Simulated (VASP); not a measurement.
# Ta2O5 (P1) in VASP: single point with r2SCAN

Aim: the single point of Ta2O5 with r2SCAN.

Everything below comes from runs of VASP 6.6.1. Logs are shortened: lines on timing, memory, paths and dates and some standing lists are left out, and cuts for length are marked.

## 1. The cell of the first run

The typed cell holds 14 atoms: a = 3.958 Å, b = 3.958 Å, c = 12.178 Å, α = 92.06°, β = 92.06°, γ = 80.79°.

## 2. Single point, r2SCAN (the distance across one plane changed)

POSCAR reads:

```
Ta2O5
1.0
   -3.0140615512      2.5646497230     -0.0080547553
   -3.0140615512     -2.5646497230     -0.0080547553
    0.5415510629      0.0000000000     12.1659416585
Ta O
4 10
Direct
    0.9175824101      0.9928616531      0.0529241958
    0.4097538479      0.4850330909      0.4707174442
    0.5019260902      0.5772053332      0.2252425490
   -0.0059024720      0.0693767710      0.6430357974
    0.6870611892      0.1033495427      0.2008418859
    0.1792326270      0.5955209805      0.6186351343
    0.2371916600      0.3597971618      0.3311228378
    0.7293630978      0.8519685996      0.7489160862
    0.9705679698      0.5242197734      0.1390833724
    0.4627394077      0.0163912113      0.5568766208
    0.1193334571      0.2419389589      0.7826304039
    0.6271620193      0.7497675211      0.3648371555
    0.3914382006      0.8077265541      0.0773248589
    0.8836096384      0.2998979919      0.4951181073
```

INCAR.step1 reads:

```
SYSTEM = Ta2O5
  PREC = Accurate
  ENCUT = 520
  ISMEAR = 0
  SIGMA = 0.05
  LREAL = .False.
  LASPH = .True.
  NELM = 100
  NBANDS = 65
  GGA = PE
  ALGO = Normal
  EDIFF = 1E-4
  LWAVE = .True.
  LCHARG = .False.
  KPAR = 4
```

INCAR.step2 reads:

```
SYSTEM = Ta2O5
  PREC = Accurate
  ENCUT = 520
  EDIFF = 1E-6
  ISMEAR = 0
  SIGMA = 0.05
  LREAL = .False.
  LASPH = .True.
  NELM = 100
  ALGO = Normal
  ISIF = 2
  LWAVE = .False.
  LCHARG = .False.
  METAGGA = R2SCAN
  LMIXTAU = .True.
  NBANDS = 65
  ISTART = 1
  KPAR = 4
```

KPOINTS reads:

```
Automatic mesh
0
Gamma
  6 6 3
  0 0 0
```

Potentials or basis: VASP PAW PBE potentials, release 64 (Ta_pv, O).

Run with:

```console
> cat potpaw_PBE.64/Ta_pv/POTCAR potpaw_PBE.64/O/POTCAR > POTCAR
> cp INCAR.step1 INCAR
> mpirun -np 4 vasp_std > vasp.out
> cp INCAR.step2 INCAR
> mpirun -np 4 vasp_std > vasp.out
```

OUTCAR:

```text
SYSTEM = Ta2O5
   PREC = Accurate
   ENCUT = 520
   EDIFF = 1E-6
   ISMEAR = 0
   LREAL = .False.
   LASPH = .True.
   NELM = 100
   ISIF = 2
   METAGGA = R2SCAN
   ISTART = 1

 ion  position               nearest neighbor table
   1  0.918  0.993  0.053-  13 1.92   5 2.05   9 2.14  13 2.35   9 2.35   3 3.34   3 3.34   3 3.34

   2  0.410  0.485  0.471-   7 1.89  14 1.92  12 1.99   6 2.05  10 2.14  14 2.35  10 2.35   3 3.07
                             4 3.34   4 3.34   4 3.34
   3  0.502  0.577  0.225-  12 1.89   5 1.92   7 1.99  13 2.05   9 2.14   5 2.35   9 2.35   2 3.07
                             1 3.34   1 3.34   1 3.34
   4  0.994  0.069  0.643-  11 1.89   6 1.92   8 1.99  14 2.05  10 2.14   6 2.35  10 2.35   2 3.34
                             2 3.34   2 3.34
   5  0.687  0.103  0.201-   3 1.92   1 2.05   3 2.35
   6  0.179  0.596  0.619-   4 1.92   2 2.05   4 2.35
   7  0.237  0.360  0.331-   2 1.89   3 1.99
   8  0.729  0.852  0.749-   4 1.99
   9  0.971  0.524  0.139-   3 2.14   1 2.14   1 2.35   3 2.35
  10  0.463  0.016  0.557-   2 2.14   4 2.14   4 2.35   2 2.35
  11  0.119  0.242  0.783-   4 1.89
  12  0.627  0.750  0.365-   3 1.89   2 1.99
  13  0.391  0.808  0.077-   1 1.92   3 2.05   1 2.35
  14  0.884  0.300  0.495-   2 1.92   4 2.05   2 2.35

  LATTYP: Found a base centered monoclinic cell.
 ALAT       =     6.0281446278
 B/A-ratio  =     0.8508919017
 C/A-ratio  =     2.0201885764
 COS(beta)  =    -0.0471392434

  Lattice vectors:

 A1 = (  -3.0140615512,   2.5646497230,  -0.0080547553)
 A2 = (  -3.0140615512,  -2.5646497230,  -0.0080547553)
 A3 = (   0.5415510629,   0.0000000000,  12.1659416585)

Analysis of symmetry for initial positions (statically):
=====================================================================
 Subroutine PRICEL returns:
 Original cell was already a primitive cell.

 Routine SETGRP: Setting up the symmetry group for a
 base centered monoclinic supercell.

 Subroutine GETGRP returns: Found  1 space group operations
 (whereof  1 operations were pure point group operations)
 out of a pool of  4 trial point group operations.

The static configuration has the point symmetry C_1 .

Analysis of symmetry for dynamics (positions and initial velocities):
=====================================================================
 Subroutine PRICEL returns:
 Original cell was already a primitive cell.

 Routine SETGRP: Setting up the symmetry group for a
 base centered monoclinic supercell.

 Subroutine GETGRP returns: Found  1 space group operations
 (whereof  1 operations were pure point group operations)
 out of a pool of  4 trial point group operations.

The dynamic configuration has the point symmetry C_1 .

 Subroutine INISYM returns: Found  1 space group operations
 (whereof  1 operations are pure point group operations),
 and found     1 'primitive' translations

----------------------------------------------------------------------------------------

                                     Primitive cell

  volume of cell :     188.0634

  direct lattice vectors                    reciprocal lattice vectors
    -3.014061551  2.564649723 -0.008054755    -0.165908850  0.194958397  0.007385217
    -3.014061551 -2.564649723 -0.008054755    -0.165908850 -0.194958397  0.007385217
     0.541551063  0.000000000 12.165941658    -0.000219688  0.000000000  0.082206458

  length of vectors
     3.957532074  3.957532074 12.177988914     0.256103621  0.256103621  0.082206752

  position of ions in fractional coordinates (direct lattice)
     0.917582410  0.992861653  0.052924196
     0.409753848  0.485033091  0.470717444
     0.501926090  0.577205333  0.225242549
     0.994097528  0.069376771  0.643035797
     0.687061189  0.103349543  0.200841886
     0.179232627  0.595520980  0.618635134
     0.237191660  0.359797162  0.331122838
     0.729363098  0.851968600  0.748916086
     0.970567970  0.524219773  0.139083372
     0.462739408  0.016391211  0.556876621
     0.119333457  0.241938959  0.782630404
     0.627162019  0.749767521  0.364837155
     0.391438201  0.807726554  0.077324859
     0.883609638  0.299897992  0.495118107

  ion indices of the primitive-cell ions
   primitive index   ion index
                 1           1
                 2           2
                 3           3
                 4           4
                 5           5
[... 23 lines left out ...]
    -0.000073229  0.000000000  0.027402153     0.000000000  0.000000000  0.333333333

  Length of vectors
     0.042683937  0.042683937  0.027402251

  Shift w.r.t. Gamma in fractional coordinates (k-lattice)
     0.000000000  0.000000000  0.000000000

 Subroutine IBZKPT returns following result:
 ===========================================

 Found     56 irreducible k-points:

 Following reciprocal coordinates:
            Coordinates               Weight
  0.000000  0.000000  0.000000      1.000000
  0.166667  0.000000 -0.000000      2.000000
 -0.000000 -0.166667  0.000000      2.000000
  0.333333 -0.000000  0.000000      2.000000
  0.000000 -0.333333  0.000000      2.000000
  0.500000 -0.000000  0.000000      1.000000
[... 16 lines left out ...]
 -0.000000 -0.166667 -0.333333      2.000000
  0.333333 -0.000000  0.333333      2.000000
 [... further k-points ...]
   k-points           NKPTS =     56   k-points in BZ     NKDIM =     56   number of bands    NBANDS=     65
   number of dos      NEDOS =    301   number of ions     NIONS =     14
   total plane-waves  NPLWV =  86400
   dimension x,y,z NGX =    30 NGY =   30 NGZ =   96
   dimension x,y,z NGXF=    60 NGYF=   60 NGZF=  192
   ions per type =               4  10
   NGX,Y,Z   is equivalent  to a cutoff of  12.60, 12.60, 13.11 a.u.
   NGXF,Y,Z  is equivalent  to a cutoff of  25.20, 25.20, 26.21 a.u.
 SYSTEM =  Ta2O5
   PREC   = accura    normal or accurate (medium, high low for compatibility)
   ISTART =      1    job   : 0-new  1-cont  2-samecut
   ICHARG =      0    charge: 1-file 2-atom 10-const
   ISPIN  =      1    spin polarized calculation?
   LNONCOLLINEAR =      F non collinear calculations
   LSORBIT =      F    spin-orbit coupling
   LASPH  =      T    aspherical Exc in radial PAW
   ENCUT  =  520.0 eV  38.22 Ry    6.18 a.u.   7.36  7.36 22.64*2*pi/ulx,y,z
   NELM   =    100;   NELMIN=  2; NELMDL=  0     # of ELM steps
   EDIFF  = 0.1E-05   stopping-criterion for ELM
   LREAL  =      F    real-space projection
   EDIFFG = 0.1E-04   stopping-criterion for IOM
   NSW    =      0    number of steps for IOM
   IBRION =     -1    ionic relax: 0-MD 1-quasi-New 2-CG
   NFREE  =      0    steps in history (QN), initial steepest desc. (CG)
   ISIF   =      2    stress and relaxation
   ISYM   =      2    0-nonsym 1-usesym 2-fastsym
   POTIM  = 0.5000    time-step for ionic-motion
   TEBEG  =    0.0;   TEEND  =   0.0 temperature during run
   PSTRESS=    0.0 pullay stress
   NELECT =     104.0000    total number of electrons
   NUPDOWN=      -1.0000    fix difference up-down
   EMIN   =  10.00;   EMAX   =-10.00  energy-range for DOS
   EFERMI =   0.00;   METHOD = LEGACY
   ISMEAR =     0;   SIGMA  =   0.05  broadening in eV -4-tet -1-fermi 0-gaus
   EFERMI_NEDOS =   21; number of points for ismear=-14 and -15
   IALGO  =     38    algorithm
   IMIX   =      4    mixing-type and parameters
     AMIX     =   0.40;   BMIX     =  1.00
     AMIX_MAG =   1.60;   BMIX_MAG =  1.00
  volume/ion in A,a.u.               =      13.43        90.65
  Fermi-wavevector in a.u.,A,eV,Ry     =   1.343748  2.539316 24.567482  1.805659
  Thomas-Fermi vector in A             =   2.471797
   LORBIT       =      0    0 simple, 1 ext, 2 COOP (PROOUT), +10 PAW based schemes
   METAGGA = R2SCAN    functional components
   LHFCALC =     F    Hartree Fock is set to
   AEXX    =    0.0000 exact exchange contribution
   IVDW    =     0    specifies the selected vdW correction
   LEPSILON=     F    determine dielectric tensor
   LRPA    =     F    only Hartree local field effects (RPA)
 non-spin polarized calculation
 Gauss-broadening in eV      SIGMA  =   0.05
  energy-cutoff  :      520.00
  volume of cell :      188.06
 maximum number of plane-waves:      5101
 NGX is ok and might be reduce to    30
   NGX = 15   NGY = 15   NGZ = 45

 number of electron     104.0000004 magnetization

 Free energy of the ion-electron system (eV)
  ---------------------------------------------------
  ext. energy  EPLUGINS =         0.00000000
  ---------------------------------------------------
  free energy    TOTEN  =      -282.32734518 eV

  energy without entropy =     -282.31296302  energy(sigma->0) =     -282.32015410

 E-fermi :   2.7830     XC(G=0): -10.8797

 val. band max:        2.7761393813   @ k =   0.5000   0.3333   0.3333
 cond. band min:       2.7889465948   @ k =   0.5000   0.5000   0.3333
 fundamental gap:      0.0128072135
 Fermi energy:         2.7829633164

 k-point     1 :       0.0000    0.0000    0.0000
  band No.  band energies     occupation
      1     -35.7668      2.00000
      2     -35.5391      2.00000
      3     -35.3702      2.00000
      4     -35.2508      2.00000
      5     -35.2174      2.00000
      6     -35.1023      2.00000
[... 1597 lines left out ...]
     63       6.7523      0.00000
     64       7.0516      0.00000

 [... further k-points ...]

 [bands above 64 left out]

------------------------ aborting loop because EDIFF is reached ----------------------------------------

  FORCE on cell =-STRESS in cart. coord.  units (eV):
  Direction    XX          YY          ZZ          XY          YZ          ZX
  --------------------------------------------------------------------------------------
  -------------------------------------------------------------------------------------
  Total       -3.8174216     -2.2786196     -8.2525411     -0.2623130      1.7694177     -0.7247286
  in kB      -32.5219427    -19.4123529    -70.3062682     -2.2347360     15.0742851     -6.1742147
  external PRESSURE =     -40.7468546 kB  Pullay stress =       0.0000000 kB

 VOLUME and BASIS-vectors are now :
 -----------------------------------------------------------------------------
  energy-cutoff  :      520.00
  volume of cell :      188.06
      direct lattice vectors                 reciprocal lattice vectors
    -3.014061551  2.564649723 -0.008054755    -0.165908850  0.194958397  0.007385217
    -3.014061551 -2.564649723 -0.008054755    -0.165908850 -0.194958397  0.007385217
     0.541551063  0.000000000 12.165941658    -0.000219688  0.000000000  0.082206458

 POSITION                                       TOTAL-FORCE (eV/Angst)
 -----------------------------------------------------------------------------------
     -5.72953     -0.19306      0.62848         0.896050     -0.110378      2.968211
     -2.44203     -0.19306      5.71951         0.108945      0.063048      2.520668
     -3.13059     -0.19306      2.73160         0.151362     -0.424239      2.429662
     -2.85714      2.37158      7.81457         0.457994     -0.457460      3.159951
     -2.27358      1.49702      2.43706        -0.055809      0.987695     -1.079436
     -2.00013     -1.06763      7.52004         0.155455      0.916516     -0.540211
     -1.62004     -0.31444      4.02361         0.106194     -0.057005     -1.569529
     -4.36065     -0.31444      9.09853        -1.294654     -0.321172     -0.152206
     -4.43006      1.14473      1.68004        -0.064999      0.215334     -1.888990
     -1.14255      1.14473      6.77107        -0.002770      0.201111     -0.753646
     -0.66506     -0.31444      9.51853         0.889687      0.150086     -0.231713
     -3.95257     -0.31444      4.42750        -0.303008      0.065765     -1.262993
     -3.57248     -1.06763      0.93107        -0.892252     -0.785425     -2.784629
     -3.29903      1.49702      6.01405        -0.152196     -0.443876     -0.815140
 -----------------------------------------------------------------------------------
    total drift:                               -0.000760     -0.000239      0.002056

  FREE ENERGIE OF THE ION-ELECTRON SYSTEM (eV)
  ---------------------------------------------------
  free  energy   TOTEN  =      -282.3273451778 eV

  energy  without entropy=     -282.3129630193  energy(sigma->0) =     -282.32015410
```

It took 23 min on 4 MPI ranks of Intel Xeon Platinum 8259CL at 2.50GHz (Skylake/Cascade Lake), shared host; peak memory 0.63 GiB.

What came out:

```
Free energy            : -282.3273 eV
Pressure               : -4.1 GPa
Largest force          : 3.226 eV/Å
Band gap on the k mesh : zero (bands 52 and 53 overlap by 0.10 eV)
```

Forces in eV/Å, atoms in the order of the input:
```
Ta   0.896 -0.110  2.968
Ta   0.109  0.063  2.521
Ta   0.151 -0.424  2.430
Ta   0.458 -0.457  3.160
O   -0.056  0.988 -1.079
O    0.155  0.917 -0.540
O    0.106 -0.057 -1.570
O   -1.295 -0.321 -0.152
O   -0.065  0.215 -1.889
O   -0.003  0.201 -0.754
O    0.890  0.150 -0.232
O   -0.303  0.066 -1.263
O   -0.892 -0.785 -2.785
O   -0.152 -0.444 -0.815
```

Caveat: the cell differs from its parent crystal (the distance across one plane changed); the stress differs along the axes, from -7 to -2 GPa; the PAW data sets were made with another functional, which shifts forces and pressure a little; spin-orbit coupling is left out, which moves the levels of the heavy elements.
